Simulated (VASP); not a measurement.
# MgZn3 (Pmm2) in VASP: single point with PBEsol

Aim: the single point of MgZn3 with PBEsol.

Everything below comes from runs of VASP 6.6.1. Logs are shortened: lines on timing, memory, paths and dates and some standing lists are left out, and cuts for length are marked.

### 1 The cell of the first run

It takes space group Pmm2 (No. 25, orthorhombic). Conventional cell: a = 2.902 Å, b = 4.676 Å, c = 4.882 Å, α = 90.00°, β = 90.00°, γ = 90.00°. Within 3.7 Å of Mg (site symmetry mm2) lie 10 Zn at 2.82 to 2.87 Å and 2 Mg at 2.90 Å. Within 3.7 Å of Zn (site symmetry mm2) lie 10 Zn at 2.81 to 2.90 Å and 2 Mg at 2.86 Å. Zn (site symmetry mm2) has 8 Zn at 2.81 to 2.90 Å and 4 Mg at 2.87 Å within 3.7 Å. Within 3.7 Å of Zn (site symmetry mm2) lie 4 Mg at 2.82 to 2.86 Å and 8 Zn at 2.83 to 2.90 Å.

### 2 Single point, PBEsol

Contents of INCAR:

```
SYSTEM = MgZn3
ALGO     = Normal         ! electronic algorithm
EDIFF    = 1E-6           ! SCF threshold, eV
ENCUT    = 520            ! plane-wave cutoff, eV
GGA      = PS             ! functional
ISIF     = 2              ! what is computed and relaxed
ISMEAR   = 0              ! smearing method
LASPH    = .TRUE.         ! aspherical terms in the spheres
LCHARG   = .FALSE.        ! write CHGCAR
LREAL    = .FALSE.        ! projectors in reciprocal space
LWAVE    = .FALSE.        ! write WAVECAR
NBANDS   = 27             ! bands
NELM     = 100            ! most SCF steps
PREC     = Accurate       ! precision mode
SIGMA    = 0.1            ! smearing width, eV
```

Contents of KPOINTS:

```
k-points
0
G
  14 10 10
  0 0 0
```

Contents of POSCAR:

```
MgZn3
1.0
    2.9015960000      0.0000000000      0.0000000000
    0.0000000000      4.6757750000      0.0000000000
    0.0000000000      0.0000000000      4.8823620000
Mg Zn
1 3
Direct
    0.0000000000      0.5000000000      0.3353250000
    0.0000000000      0.0000000000      0.9967460000
    0.5000000000      0.0000000000      0.5036070000
    0.5000000000      0.5000000000      0.8309880000
```

Potentials or basis: VASP PAW PBE potentials, release 64 (Mg, Zn).

On the command line:

```bash
$ cat potpaw_PBE.64/Mg/POTCAR potpaw_PBE.64/Zn/POTCAR > POTCAR
$ mpirun -np 1 vasp_std > vasp.out
```

OUTCAR:

```text
SYSTEM = MgZn3
   EDIFF = 1E-6
   ENCUT = 520
   GGA = PS
   ISIF = 2
   ISMEAR = 0
   LASPH = .TRUE.
   LREAL = .FALSE.
   NELM = 100
   PREC = Accurate

 ion  position               nearest neighbor table
   1  0.000  0.500  0.335-   4 2.82   4 2.82   4 2.86   4 2.86   2 2.86   2 2.86   3 2.87   3 2.87
                             3 2.87   3 2.87
   2  0.000  0.000  0.997-   3 2.81   3 2.81   1 2.86   1 2.86   4 2.87   4 2.87   4 2.87   4 2.87
                             3 2.87   3 2.87
   3  0.500  0.000  0.504-   2 2.81   2 2.81   4 2.83   4 2.83   2 2.87   2 2.87   1 2.87   1 2.87
                             1 2.87   1 2.87
   4  0.500  0.500  0.831-   1 2.82   1 2.82   3 2.83   3 2.83   1 2.86   1 2.86   2 2.87   2 2.87
                             2 2.87   2 2.87

  LATTYP: Found a simple orthorhombic cell.
 ALAT       =     2.9015960000
 B/A-ratio  =     1.6114493541
 C/A-ratio  =     1.6826470673

  Lattice vectors:

 A1 = (   2.9015960000,   0.0000000000,   0.0000000000)
 A2 = (   0.0000000000,   4.6757750000,   0.0000000000)
 A3 = (   0.0000000000,   0.0000000000,   4.8823620000)

Analysis of symmetry for initial positions (statically):
=====================================================================
 Subroutine PRICEL returns:
 Original cell was already a primitive cell.

 Routine SETGRP: Setting up the symmetry group for a
 simple orthorhombic supercell.

 Subroutine GETGRP returns: Found  4 space group operations
 (whereof  4 operations were pure point group operations)
 out of a pool of  8 trial point group operations.

The static configuration has the point symmetry C_2v.

Analysis of symmetry for dynamics (positions and initial velocities):
=====================================================================
 Subroutine PRICEL returns:
 Original cell was already a primitive cell.

 Routine SETGRP: Setting up the symmetry group for a
 simple orthorhombic supercell.

 Subroutine GETGRP returns: Found  4 space group operations
 (whereof  4 operations were pure point group operations)
 out of a pool of  8 trial point group operations.

The dynamic configuration has the point symmetry C_2v.

 Subroutine INISYM returns: Found  4 space group operations
 (whereof  4 operations are pure point group operations),
 and found     1 'primitive' translations

----------------------------------------------------------------------------------------

                                     Primitive cell

  volume of cell :      66.2400

  direct lattice vectors                    reciprocal lattice vectors
     2.901596000  0.000000000  0.000000000     0.344637917  0.000000000  0.000000000
     0.000000000  4.675775000  0.000000000     0.000000000  0.213868289  0.000000000
     0.000000000  0.000000000  4.882362000     0.000000000  0.000000000  0.204818897

  length of vectors
     2.901596000  4.675775000  4.882362000     0.344637917  0.213868289  0.204818897

  position of ions in fractional coordinates (direct lattice)
     0.000000000  0.500000000  0.335325000
     0.000000000  0.000000000  0.996746000
     0.500000000  0.000000000  0.503607000
     0.500000000  0.500000000  0.830988000

  ion indices of the primitive-cell ions
   primitive index   ion index
                 1           1
                 2           2
                 3           3
                 4           4

----------------------------------------------------------------------------------------

 KPOINTS: k-points

Automatic generation of k-mesh.
 Grid dimensions read from file:
 generate k-points for:   14   10   10

 Generating k-lattice:

  Cartesian coordinates                     Fractional coordinates (reciprocal lattice)
     0.024616994  0.000000000  0.000000000     0.071428571  0.000000000  0.000000000
     0.000000000  0.021386829  0.000000000     0.000000000  0.100000000  0.000000000
     0.000000000  0.000000000  0.020481890     0.000000000  0.000000000  0.100000000

  Length of vectors
     0.024616994  0.021386829  0.020481890

  Shift w.r.t. Gamma in fractional coordinates (k-lattice)
     0.000000000  0.000000000  0.000000000

 Subroutine IBZKPT returns following result:
 ===========================================

 Found    288 irreducible k-points:

 Following reciprocal coordinates:
            Coordinates               Weight
  0.000000  0.000000  0.000000      1.000000
  0.071429  0.000000  0.000000      2.000000
  0.142857  0.000000  0.000000      2.000000
  0.214286  0.000000  0.000000      2.000000
  0.285714  0.000000  0.000000      2.000000
  0.357143  0.000000  0.000000      2.000000
[... 16 lines left out ...]
  0.428571  0.200000  0.000000      4.000000
  0.500000  0.200000  0.000000      2.000000
 [... further k-points ...]
   k-points           NKPTS =    288   k-points in BZ     NKDIM =    288   number of bands    NBANDS=     27
   number of dos      NEDOS =    301   number of ions     NIONS =      4
   total plane-waves  NPLWV =  31104
   dimension x,y,z NGX =    24 NGY =   36 NGZ =   36
   dimension x,y,z NGXF=    48 NGYF=   72 NGZF=   72
   ions per type =               1   3
   NGX,Y,Z   is equivalent  to a cutoff of  13.75, 12.80, 12.26 a.u.
   NGXF,Y,Z  is equivalent  to a cutoff of  27.50, 25.60, 24.52 a.u.
 SYSTEM =  MgZn3
   PREC   = accura    normal or accurate (medium, high low for compatibility)
   ISTART =      0    job   : 0-new  1-cont  2-samecut
   ICHARG =      2    charge: 1-file 2-atom 10-const
   ISPIN  =      1    spin polarized calculation?
   LNONCOLLINEAR =      F non collinear calculations
   LSORBIT =      F    spin-orbit coupling
   LASPH  =      T    aspherical Exc in radial PAW
   ENCUT  =  520.0 eV  38.22 Ry    6.18 a.u.   5.40  8.69  9.08*2*pi/ulx,y,z
   NELM   =    100;   NELMIN=  2; NELMDL= -5     # of ELM steps
   EDIFF  = 0.1E-05   stopping-criterion for ELM
   LREAL  =      F    real-space projection
   EDIFFG = 0.1E-04   stopping-criterion for IOM
   NSW    =      0    number of steps for IOM
   IBRION =     -1    ionic relax: 0-MD 1-quasi-New 2-CG
   NFREE  =      0    steps in history (QN), initial steepest desc. (CG)
   ISIF   =      2    stress and relaxation
   ISYM   =      2    0-nonsym 1-usesym 2-fastsym
   POTIM  = 0.5000    time-step for ionic-motion
   TEBEG  =    0.0;   TEEND  =   0.0 temperature during run
   PSTRESS=    0.0 pullay stress
   NELECT =      38.0000    total number of electrons
   NUPDOWN=      -1.0000    fix difference up-down
   EMIN   =  10.00;   EMAX   =-10.00  energy-range for DOS
   EFERMI =   0.00;   METHOD = LEGACY
   ISMEAR =     0;   SIGMA  =   0.10  broadening in eV -4-tet -1-fermi 0-gaus
   EFERMI_NEDOS =   21; number of points for ismear=-14 and -15
   IALGO  =     38    algorithm
   IMIX   =      4    mixing-type and parameters
     AMIX     =   0.40;   BMIX     =  1.00
     AMIX_MAG =   1.60;   BMIX_MAG =  1.00
  volume/ion in A,a.u.               =      16.56       111.75
  Fermi-wavevector in a.u.,A,eV,Ry     =   1.360283  2.570562 25.175801  1.850369
  Thomas-Fermi vector in A             =   2.486958
   LORBIT       =      0    0 simple, 1 ext, 2 COOP (PROOUT), +10 PAW based schemes
   GGA     = PS    functional components
   LHFCALC =     F    Hartree Fock is set to
   AEXX    =    0.0000 exact exchange contribution
   IVDW    =     0    specifies the selected vdW correction
   LEPSILON=     F    determine dielectric tensor
   LRPA    =     F    only Hartree local field effects (RPA)
 non-spin polarized calculation
 Gauss-broadening in eV      SIGMA  =   0.10
  energy-cutoff  :      520.00
  volume of cell :       66.24
 maximum number of plane-waves:      1817
 NGX is ok and might be reduce to    24
   NGX = 11   NGY = 17   NGZ = 19

 number of electron      37.9999960 magnetization

 Free energy of the ion-electron system (eV)
  ---------------------------------------------------
  ext. energy  EPLUGINS =         0.00000000
  ---------------------------------------------------
  free energy    TOTEN  =        -6.43916520 eV

  energy without entropy =       -6.43317016  energy(sigma->0) =       -6.43616768

 E-fermi :   2.9452     XC(G=0): -10.8489

 val. band max:        2.9397407020   @ k =   0.4286   0.5000   0.5000
 cond. band min:       2.9453401401   @ k =   0.2143   0.5000   0.0000
 fundamental gap:      0.0055994381
 Fermi energy:         2.9452148227

 k-point     1 :       0.0000    0.0000    0.0000
  band No.  band energies     occupation
      1      -6.5852      2.00000
      2      -5.0518      2.00000
      3      -4.9308      2.00000
      4      -4.8291      2.00000
      5      -4.7989      2.00000
      6      -4.5376      2.00000
[... 19 lines left out ...]
     26      13.5928      0.00000
     27      16.2987      0.00000

 k-point     2 :       0.0714    0.0000    0.0000
  band No.  band energies     occupation
      1      -6.4918      2.00000
      2      -5.0255      2.00000
      3      -4.9071      2.00000
      4      -4.8245      2.00000
      5      -4.7815      2.00000
      6      -4.5505      2.00000
[... 19 lines left out ...]
     26      14.8005      0.00000
     27      15.0738      0.00000

 k-point     3 :       0.1429    0.0000    0.0000
  band No.  band energies     occupation
      1      -6.2161      2.00000
      2      -4.9548      2.00000
      3      -4.8456      2.00000
      4      -4.8134      2.00000
      5      -4.7348      2.00000
      6      -4.5769      2.00000
[... 19 lines left out ...]
     26      13.0666      0.00000
     27      13.3876      0.00000

 k-point     4 :       0.2143    0.0000    0.0000
  band No.  band energies     occupation
      1      -5.7776      2.00000
      2      -4.8671      2.00000
      3      -4.8031      2.00000
      4      -4.7606      2.00000
      5      -4.6933      2.00000
      6      -4.5951      2.00000
[... 19 lines left out ...]
     26      11.1036      0.00000
     27      11.3955      0.00000
[... 516 lines left out ...]
      4      -4.6942      2.00000
      5      -4.6468      2.00000
      6      -4.5765      2.00000
[... 19 lines left out ...]
     26       8.5205      0.00000
     27      11.1029      0.00000

 k-point    23 :       0.4286    0.2000    0.0000
  band No.  band energies     occupation
      1      -4.8722      2.00000
      2      -4.8478      2.00000
      3      -4.7480      2.00000
      4      -4.7152      2.00000
      5      -4.6141      2.00000
      6      -4.5834      2.00000
[... 19 lines left out ...]
     26       8.4692      0.00000
     27       9.9044      0.00000

 k-point    24 :       0.5000    0.2000    0.0000
  band No.  band energies     occupation
      1      -4.8809      2.00000
      2      -4.8545      2.00000
      3      -4.7450      2.00000
      4      -4.7282      2.00000
      5      -4.6116      2.00000
      6      -4.5760      2.00000
[... 19 lines left out ...]
     26       8.9993      0.00000
     27       9.3415      0.00000

 [... further k-points ...]

------------------------ aborting loop because EDIFF is reached ----------------------------------------

  FORCE on cell =-STRESS in cart. coord.  units (eV):
  Direction    XX          YY          ZZ          XY          YZ          ZX
  --------------------------------------------------------------------------------------
  -------------------------------------------------------------------------------------
  Total       -1.0754786     -1.7647087     -1.5198637      0.0000000      0.0000000      0.0000000
  in kB      -26.0130825    -42.6838014    -36.7616249      0.0000000      0.0000000      0.0000000
  external PRESSURE =     -35.1528363 kB  Pullay stress =       0.0000000 kB

 VOLUME and BASIS-vectors are now :
 -----------------------------------------------------------------------------
  energy-cutoff  :      520.00
  volume of cell :       66.24
      direct lattice vectors                 reciprocal lattice vectors
     2.901596000  0.000000000  0.000000000     0.344637917  0.000000000  0.000000000
     0.000000000  4.675775000  0.000000000     0.000000000  0.213868289  0.000000000
     0.000000000  0.000000000  4.882362000     0.000000000  0.000000000  0.204818897

 POSITION                                       TOTAL-FORCE (eV/Angst)
 -----------------------------------------------------------------------------------
      0.00000      2.33789      1.63718         0.000000      0.000000      0.007493
      0.00000      0.00000      4.86647         0.000000      0.000000     -0.086810
      1.45080      0.00000      2.45879         0.000000      0.000000      0.120497
      1.45080      2.33789      4.05718         0.000000      0.000000     -0.041180
 -----------------------------------------------------------------------------------
    total drift:                                0.000000      0.000000     -0.000443

  FREE ENERGIE OF THE ION-ELECTRON SYSTEM (eV)
  ---------------------------------------------------
  free  energy   TOTEN  =        -6.4391652016 eV

  energy  without entropy=       -6.4331701640  energy(sigma->0) =       -6.43616768
```

Run time: 4.9 min. Hardware: 1 thread of AMD EPYC 7R13 (Zen 3), shared host; peak memory 0.49 GiB.

Results:

```
Free energy            : -6.4392 eV
Pressure               : -3.5 GPa
Largest force          : 0.120 eV/Å
Band gap on the k mesh : zero (bands 19 and 20 overlap by 2.51 eV)
```

Forces in eV/Å, atoms in the order of the input:
```
Mg   0.000  0.000  0.007
Zn   0.000  0.000 -0.087
Zn   0.000  0.000  0.120
Zn   0.000  0.000 -0.041
```

Stress tensor (GPa, compression positive):
```
-2.60  0.00  0.00
 0.00 -4.27  0.00
 0.00  0.00 -3.68
```

Caveat: the cell stands under tension; the PAW data sets were made with another functional, which shifts forces and pressure a little.
